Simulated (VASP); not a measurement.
# LuHg in VASP: a series of runs, part 2 of 2

VASP 6.6.1. The steps go on from the part before.

## 3. Electric field gradients, LDA (24.87 Å³/atom)

This run uses another cell than the first one, of 24.87 Å³/atom.

Contents of INCAR:

```
SYSTEM = LuHg
  ALGO = Normal
  EDIFF = 1E-8
  ENCUT = 520
  GGA = CA
  GGA_COMPAT = .False.
  ISIF = 2
  ISMEAR = -1
  LASPH = .True.
  LCHARG = .False.
  LEFG = .True.
  LREAL = .False.
  LWAVE = .False.
  NBANDS = 26
  NELM = 120
  PREC = Accurate
  SIGMA = 0.05
```

Contents of KPOINTS:

```
k-points
0
Gamma
  10 10 10
  0 0 0
```

Contents of POSCAR:

```
LuHg
1.0
    3.6777434505      0.0000000000      0.0000000000
    0.0000000000      3.6777434505      0.0000000000
    0.0000000000      0.0000000000      3.6777434505
Lu Hg
1 1
Direct
    0.5000000000      0.5000000000      0.5000000000
    0.0000000000      0.0000000000      0.0000000000
```

Potentials or basis: VASP PAW PBE potentials, release 64 (Lu, Hg).

The run is started by

```console
$ cat potpaw_PBE.64/Lu/POTCAR potpaw_PBE.64/Hg/POTCAR > POTCAR
$ mpirun -np 1 vasp_std > vasp.out
```

OUTCAR:

```text
SYSTEM = LuHg
   EDIFF = 1E-8
   ENCUT = 520
   GGA = CA
   ISIF = 2
   ISMEAR = -1
   LASPH = .True.
   LREAL = .False.
   NELM = 120
   PREC = Accurate

 ion  position               nearest neighbor table
   1  0.500  0.500  0.500-   2 3.19   2 3.19   2 3.19   2 3.19   2 3.19   2 3.19   2 3.19   2 3.19

   2  0.000  0.000  0.000-   1 3.19   1 3.19   1 3.19   1 3.19   1 3.19   1 3.19   1 3.19   1 3.19

  LATTYP: Found a simple cubic cell.
 ALAT       =     3.6777434505

  Lattice vectors:

 A1 = (   3.6777434505,   0.0000000000,   0.0000000000)
 A2 = (   0.0000000000,   3.6777434505,   0.0000000000)
 A3 = (   0.0000000000,   0.0000000000,   3.6777434505)

Analysis of symmetry for initial positions (statically):
=====================================================================
 Subroutine PRICEL returns:
 Original cell was already a primitive cell.

 Routine SETGRP: Setting up the symmetry group for a
 simple cubic supercell.

 Subroutine GETGRP returns: Found 48 space group operations
 (whereof 48 operations were pure point group operations)
 out of a pool of 48 trial point group operations.

The static configuration has the point symmetry O_h .

Analysis of symmetry for dynamics (positions and initial velocities):
=====================================================================
 Subroutine PRICEL returns:
 Original cell was already a primitive cell.

 Routine SETGRP: Setting up the symmetry group for a
 simple cubic supercell.

 Subroutine GETGRP returns: Found 48 space group operations
 (whereof 48 operations were pure point group operations)
 out of a pool of 48 trial point group operations.

The dynamic configuration has the point symmetry O_h .

[... 155 lines left out ...]
      1     -53.7657      2.00000
      2     -24.5361      2.00000
      3     -24.5361      2.00000
      4     -24.5361      2.00000
      5      -5.5116      2.00000
      6      -4.7930      2.00000
[... 685 lines left out ...]
     25      10.8117      0.00000
     26      13.5504      0.00000

 [... further k-points ...]

------------------------ aborting loop because EDIFF is reached ----------------------------------------

  FORCE on cell =-STRESS in cart. coord.  units (eV):
  Direction    XX          YY          ZZ          XY          YZ          ZX
  --------------------------------------------------------------------------------------
  -------------------------------------------------------------------------------------
  Total       -2.2662410     -2.2662410     -2.2662410     -0.0000000     -0.0000000      0.0000000
  in kB      -72.9915164    -72.9915164    -72.9915164     -0.0000000     -0.0000000      0.0000000
  external PRESSURE =     -72.9915164 kB  Pullay stress =       0.0000000 kB

 VOLUME and BASIS-vectors are now :
 -----------------------------------------------------------------------------
  energy-cutoff  :      520.00
  volume of cell :       49.74
      direct lattice vectors                 reciprocal lattice vectors
     3.677743450  0.000000000  0.000000000     0.271905861  0.000000000  0.000000000
     0.000000000  3.677743450  0.000000000     0.000000000  0.271905861  0.000000000
     0.000000000  0.000000000  3.677743450     0.000000000  0.000000000  0.271905861

 POSITION                                       TOTAL-FORCE (eV/Angst)
 -----------------------------------------------------------------------------------
      1.83887      1.83887      1.83887         0.000000      0.000000      0.000000
      0.00000      0.00000      0.00000         0.000000      0.000000      0.000000
 -----------------------------------------------------------------------------------
    total drift:                                0.000000      0.000000      0.000000

  FREE ENERGIE OF THE ION-ELECTRON SYSTEM (eV)
  ---------------------------------------------------
  free  energy   TOTEN  =        -7.2017333617 eV

  energy  without entropy=       -7.1904873359  energy(sigma->0) =       -7.19611035

 Electric field gradients (V/A^2)
---------------------------------------------------------------------
 ion       V_xx      V_yy      V_zz      V_xy      V_xz      V_yz
---------------------------------------------------------------------
   1       0.000     0.000    -0.000    -0.000    -0.000     0.000
   2      -0.000    -0.000    -0.000     0.000     0.000     0.000
---------------------------------------------------------------------

 Electric field gradients after diagonalization (V/A^2)
 (convention: |V_zz| > |V_xx| > |V_yy|)
----------------------------------------------------------------------
 ion       V_xx      V_yy      V_zz     asymmetry (V_yy - V_xx)/ V_zz
----------------------------------------------------------------------
   1       0.000    -0.000     0.000      -0.795
   2      -0.000    -0.000    -0.000      -0.180
----------------------------------------------------------------------

           NMR quadrupolar parameters

 Cq : quadrupolar parameter    Cq=e*Q*V_zz/h
 eta: asymmetry parameters     (V_yy - V_xx)/ V_zz
 Q  : nuclear electric quadrupole moment in mb (millibarn)
----------------------------------------------------------------------
 ion       Cq(MHz)       eta       Q (mb)
----------------------------------------------------------------------
   1       0.000      -0.795       1.000
   2      -0.000      -0.180       1.000
----------------------------------------------------------------------
```

Run time: 54 s. Hardware: 1 thread of Intel Xeon 8481C, shared host; peak memory 0.21 GiB.

Results:

| Quantity | Value |
| --- | --- |
| Free energy | -7.2017 eV |
| Pressure | -7.3 GPa |
| Band gap on the k mesh | zero (an odd number of electrons rules out a gap without spin polarisation) |
| Largest electric field gradient by atom | under 0.05 V/Å² on every atom |

Caveat: the cell stands under tension; the PAW data sets were made with another functional, which shifts forces and pressure a little; spin-orbit coupling is left out, which moves the levels of the heavy elements.

## 4. Electric field gradients, LDA (equal xy, yz and zx shear strains of +2 %)

Contents of INCAR:

```
ALGO = Normal
EDIFF = 1E-8
ENCUT = 520
GGA = CA
GGA_COMPAT = False
ISIF = 2
ISMEAR = -1
LASPH = True
LCHARG = False
LEFG = True
LREAL = False
LWAVE = False
NBANDS = 26
NELM = 120
PREC = Accurate
SIGMA = 0.05
```

Contents of KPOINTS:

```
k-points
0
Gamma
  10 10 10
```

Contents of POSCAR:

```
LuHg
1.0
    3.6070000000      0.0360700000      0.0360700000
    0.0360700000      3.6070000000      0.0360700000
    0.0360700000      0.0360700000      3.6070000000
Lu Hg
1 1
Direct
    0.5000000000      0.5000000000      0.5000000000
    0.0000000000      0.0000000000      0.0000000000
```

Potentials or basis: VASP PAW PBE potentials, release 64 (Lu, Hg).

The run is started by

```console
$ cat potpaw_PBE.64/Lu/POTCAR potpaw_PBE.64/Hg/POTCAR > POTCAR
$ mpirun -np 1 vasp_std > vasp.out
```

OUTCAR:

```text
EDIFF = 1E-8
   ENCUT = 520
   GGA = CA
   ISIF = 2
   ISMEAR = -1
   LASPH = True
   LREAL = False
   NELM = 120
   PREC = Accurate

 ion  position               nearest neighbor table
   1  0.500  0.500  0.500-   2 3.10   2 3.10   2 3.10   2 3.10   2 3.10   2 3.10   2 3.19   2 3.19

   2  0.000  0.000  0.000-   1 3.10   1 3.10   1 3.10   1 3.10   1 3.10   1 3.10   1 3.19   1 3.19

  LATTYP: Found a trigonal (rhomboedric) cell.
 ALAT       =     3.6073606820
 COS(alpha) =     0.0200959808

  Lattice vectors:

 A1 = (   3.6070000000,   0.0360700000,   0.0360700000)
 A2 = (   0.0360700000,   3.6070000000,   0.0360700000)
 A3 = (   0.0360700000,   0.0360700000,   3.6070000000)

[... 906 lines left out ...]
  free  energy   TOTEN  =        -7.2915934535 eV

  energy  without entropy=       -7.2800043257  energy(sigma->0) =       -7.28579889

 Electric field gradients (V/A^2)
---------------------------------------------------------------------
 ion       V_xx      V_yy      V_zz      V_xy      V_xz      V_yz
---------------------------------------------------------------------
   1       0.000     0.000    -0.000    12.541    12.541    12.541
   2       0.000    -0.000    -0.000     8.464     8.464     8.464
---------------------------------------------------------------------

 Electric field gradients after diagonalization (V/A^2)
 (convention: |V_zz| > |V_xx| > |V_yy|)
----------------------------------------------------------------------
 ion       V_xx      V_yy      V_zz     asymmetry (V_yy - V_xx)/ V_zz
----------------------------------------------------------------------
   1     -12.541   -12.541    25.083       0.000
   2      -8.464    -8.464    16.928       0.000
----------------------------------------------------------------------

           NMR quadrupolar parameters

 Cq : quadrupolar parameter    Cq=e*Q*V_zz/h
 eta: asymmetry parameters     (V_yy - V_xx)/ V_zz
 Q  : nuclear electric quadrupole moment in mb (millibarn)
----------------------------------------------------------------------
 ion       Cq(MHz)       eta       Q (mb)
----------------------------------------------------------------------
   1       0.061       0.000       1.000
   2       0.041       0.000       1.000
----------------------------------------------------------------------
```

Wall time 2.7 min (1 thread of Intel Xeon (Emerald Rapids), shared host); peak memory 0.26 GiB.

What came out:

```
Free energy                             : -7.2916 eV
Pressure                                : -3.5 GPa
Band gap on the k mesh                  : zero (an odd number of electrons rules out a gap without spin polarisation)
Largest electric field gradient by atom : Lu +25.1; Hg +16.9 V/Å²
```

Electric field gradients, principal values (V/Å²):
| atom | least | middle | greatest (by size) |
| --- | --- | --- | --- |
| 1 Lu | -12.541 | -12.541 | 25.083 |
| 2 Hg | -8.464 | -8.464 | 16.928 |

Caveat: the cell differs from its parent crystal (equal xy, yz and zx shear strains of +2 %); the cell stands under tension; without QUAD_EFG the Cq values of the log hold for a quadrupole moment of 1 mb, not for the nuclei; the PAW data sets were made with another functional, which shifts forces and pressure a little; spin-orbit coupling is left out, which moves the levels of the heavy elements.

## 5. The runs side by side

| cell | gap on the mesh (eV) | pressure (GPa) |
| --- | --- | --- |
| a = 3.631 Å, 2 atoms | none | -5.0 |
| a = 3.678 Å, 2 atoms | none | -7.3 |
| a = 3.607 Å, angles 88.8°, 2 atoms | none | -3.5 |

Alike in all rows: task electric field gradients; level LDA; potentials or basis VASP PAW PBE potentials, release 64 (Lu, Hg); no spin polarisation; k mesh 10 × 10 × 10; cutoff (eV) 520; smearing fermi-dirac 0.05 eV.

Caveats: the cell stands under tension; the PAW data sets were made with another functional, which shifts forces and pressure a little; spin-orbit coupling is left out, which moves the levels of the heavy elements.

Absolute energies hang on the potentials; compare differences alone.
